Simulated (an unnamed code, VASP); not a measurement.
# HCl: VASP beside the unnamed code, part 2 of 2

Wanted: the spread between two codes on one cell, functional and k mesh.  The cell is taken from a series of runs on this material, whose earlier steps may have relaxed or scaled it; both programs get it as it stands.

VASP 6.6.1 and the unnamed code.

So far. Step 3 (unnamed code: single point, PBEsol): The run ends at a pressure of 0.02 GPa, with forces up to 0.075 eV/Å.

## 6. VASP: single point, PBEsol, spin-orbit coupling

Level of this step: PBEsol, spin-orbit coupling; plane waves and PAW (H_GW, Cl_GW) (VASP).

A single point gives forces, pressure and levels at one fixed geometry, so differences don't come from the geometry; what else differs is listed under the comparison.

Input file INCAR:

```
SYSTEM = HCl
PREC = Accurate
ENCUT = 520
EDIFF = 1E-06
NELM = 100
ISMEAR = 0
SIGMA = 0.02
LREAL = .FALSE.
ALGO = Normal
GGA = PS
LNONCOLLINEAR = .TRUE.
MAGMOM = 0 0 0 0 0 0
NBANDS = 20
GGA_COMPAT = .FALSE.
LASPH = .TRUE.
LSORBIT = .TRUE.
LORBIT = 11
LWAVE = .FALSE.
LCHARG = .FALSE.
KPAR = 2
ISIF = 2
```

Input file POSCAR:

```
HCl
1.0
   -2.1253690000      2.8741810000      2.1719040000
    2.1253690000     -2.8741810000      2.1719040000
    2.1253690000      2.8741810000     -2.1719040000
H Cl
1 1
Direct
    0.6854374480      0.6854374480      0.0000000000
    0.9825625520      0.9825625520      0.0000000000
```

Input file KPOINTS:

```
Automatic mesh
0
Gamma
10 10 10
0 0 0
```

Potentials, in the order of the species: H_GW and Cl_GW (PBE family, release 64).

Run with:

```console
mpirun -np 2 vasp_ncl
```

Numbers of over 12 decimals in the logs are rounded to 6 here.

Log:

```text
[banner, memory and clock lines left out]
running    2 mpi-ranks, on    1 nodes
[...]
[... a notice as in an earlier step ...]

 LDA part: xc-table for (Slater+PW92), standard interpolation
 POSCAR, INCAR and KPOINTS ok, starting setup
[...]
entering main loop
       N       E                     dE             d eps       ncg     rms          rms(c)
DAV:   1     0.382006227956E+02    0.38201E+02   -0.28512E+03 12200   0.629E+02
DAV:   2    -0.247527973383E+01   -0.40676E+02   -0.37359E+02 16804   0.127E+02
DAV:   3    -0.623163749592E+01   -0.37564E+01   -0.37311E+01 15456   0.408E+01
DAV:   4    -0.630534247056E+01   -0.73705E-01   -0.73677E-01 17992   0.632E+00
[...]
DAV:  11    -0.613665880690E+01   -0.38065E-04   -0.52777E-05 14592   0.551E-02    0.134E-02
DAV:  12    -0.613666067883E+01   -0.18719E-05   -0.77628E-06 14520   0.228E-02    0.366E-03
DAV:  13    -0.613666164466E+01   -0.96583E-06   -0.20106E-06 14180   0.103E-02
   1 F= -.61366616E+01 E0= -.61366616E+01  d E =-.680821E-29  mag=    -0.0000     0.0000    -0.0000
```

From OUTCAR (step 6):

```text
  Total       -0.0852681     -0.1773634      0.1472538      0.0000000      0.0000000      0.0000000
  in kB       -2.5742345     -5.3545802      4.4455751      0.0000000      0.0000000      0.0000000
  external PRESSURE =      -1.1610798 kB  Pullay stress =       0.0000000 kB

 POSITION                                       TOTAL-FORCE (eV/Angst)
 -----------------------------------------------------------------------------------
      0.00000      0.00000      2.97741         0.000000     -0.000000     -0.101074
      0.00000      0.00000      4.26806        -0.000000      0.000000      0.101074
 -----------------------------------------------------------------------------------
    total drift:                                0.000000      0.000000     -0.000390

  FREE ENERGIE OF THE ION-ELECTRON SYSTEM (eV)
  ---------------------------------------------------
  free  energy   TOTEN  =        -6.1366616447 eV

  energy  without entropy=       -6.1366616447  energy(sigma->0) =       -6.13666164

 magnetization (x)
# of ion       s       p       d       tot
------------------------------------------
    1        0.000   0.000   0.000   0.000
    2        0.000   0.000   0.000   0.000
--------------------------------------------------
tot          0.000   0.000   0.000   0.000

 magnetization (y)
# of ion       s       p       d       tot
------------------------------------------
    1        0.000   0.000  -0.000   0.000
    2        0.000   0.000   0.000   0.000
--------------------------------------------------
tot          0.000   0.000  -0.000   0.000

 magnetization (z)
# of ion       s       p       d       tot
------------------------------------------
    1        0.000  -0.000   0.000   0.000
    2        0.000   0.000   0.000   0.000
--------------------------------------------------
tot          0.000  -0.000   0.000   0.000

[... 1 part as in an earlier step ...]

[... 2 further parts left out ...]
[key lines of the parts left out:]
E-fermi :  -3.8063
```

The run ends at a pressure of -0.12 GPa, with forces up to 0.10 eV/Å.

## 7. The unnamed code: single point, PBEsol, spin-orbit coupling

The same cell, functional, mesh and smearing now go to the unnamed code, which takes its cutoff from its data sets.

The cell is taken from a series of runs on this material, whose earlier steps may have relaxed or scaled it; both programs get it as it stands.

Input file input.yaml:

```yaml
crystal:
  lattice:
    - [-2.125369, 2.874181, 2.171904]
    - [2.125369, -2.874181, 2.171904]
    - [2.125369, 2.874181, -2.171904]
  atoms:
    - { symbol: H, position: [0.685437448, 0.685437448, 0.0] }
    - { symbol: Cl, position: [0.982562552, 0.982562552, 0.0] }
hamiltonian:
  xc: pbesol
  pseudopotentials: { kind: paw_fr }
magnetization:
  noncollinear: true
  spin_orbit: true
kpoints:
  mp_grid: { grid: [10, 10, 10] }
scf:
  occupations: { method: gaussian, width: 0.02 }
  n_extra_bands: 8
output:
  forces: true
  stress: true
  eigenvalues: true
```

Run with:

```console
dft run input.yaml --threads 2 --pin off --max-ram 4608MiB --backend cpu --events-out ev --progress --plain --runs-dir out
```

Log:

```text
[...]
non-collinear run that drives no moment, with spin-orbit: no starting moment large enough to seed its density (crystal.atoms[].spin), no starting occupations that ask for one, no magnetisation constraint and no magnetic field, so the semilocal B_xc is pinned to zero
Crystal: 2 atoms, lattice volume = 53.070 Å³
[...]
k-point 1: bands = [... 4 lower, -3.3923, -3.3905, -3.2502, -3.2496, 1.9497, 1.9580, 5.4747, 5.4831, ... 4 higher]
  k-point 2: bands = [... 4 lower, -3.6777, -3.6756, -3.2831, -3.2819, 2.2316, 2.2451, 5.6327, 5.6477, ... 4 higher]
  k-point 170: bands = [... 4 lower, -4.2188, -4.2188, -3.6421, -3.6421, 2.2671, 2.2671, 6.0368, 6.0368, ... 4 higher]
[key lines of the parts left out:]
SCF converged after 7 iterations
Magnetization: |M| = 0.0000 μB,  M = (+0.0000, +0.0000, +0.0000) μB
Free energy (F): -1077.315309 eV
Fermi energy:    -0.696459 eV
P = ⅓ Tr σ = 0.0197 GPa (0.197 kbar)
```

Elapsed: 22 s, on 2 threads of Arm Neoverse N1, shared host; peak memory 0.57 GiB.

The run ends at a pressure of 0.02 GPa, with forces up to 0.076 eV/Å.

## 8. Side by side

What differs besides the data sets and the points named for the pairs above, as far as they apply: spin-orbit coupling enters by fully relativistic files in the unnamed code and inside the spheres in VASP. Total energies have different zeros and are not compared.

Compared:

```csv
quantity,unnamed code,VASP,difference
pressure (GPa),0.02,-0.12,+0.14
gap on the k mesh (eV),5.029,5.030,-0.001
```

Forces (eV/Å; atoms numbered as in POSCAR):

```csv
atom,"unnamed code x, y, z","VASP x, y, z"
H1,"0.000, 0.000, -0.076","0.000, 0.000, -0.101"
Cl2,"0.000, 0.000, 0.076","0.000, 0.000, 0.101"
```

The forces differ by 14 meV/Å r.m.s., which is 24.6 % of the r.m.s. force of 0.06 eV/Å (both taken over all components). The unnamed code's pressure holds a Pulay correction of 0.04 GPa; VASP's holds none.

## 9. What moves the difference

The difference is large enough to ask for its cause, so further runs change the set-up of one program at a time, as the table lists.

```csv
run,r.m.s. force difference (meV/Å)
as above,14
VASP with the data sets H_h and Cl_h and a cutoff of 1120 eV,22
```

## 10. Results

- r.m.s. force difference (single point, PBEsol): 17 meV/Å
- r.m.s. force difference (single point, PBEsol, spin-orbit coupling): 14 meV/Å

What this shows: The r.m.s. force difference is 17 meV/Å (single point, PBEsol), beyond the 12 meV/Å picked in this series as the mark of a large difference. For single point, PBEsol: no further run halves the r.m.s. force difference. For single point, PBEsol, spin-orbit coupling: no further run halves the r.m.s. force difference. How closely two codes agree says nothing of how well the functional describes the real material.

[Lines on the potential files, build, host, timing and source positions are cut from VASP's logs without a mark.]

[Logs are printed without paths, hosts, clocks, repeated set-up lines and the standing remarks that a program may print on its own settings, such as how far it seeks lower states.]

[Hosts, paths, dates, database ids (printed as entryN), source tags and the programs' standing remarks are cut or masked in the printed files.]
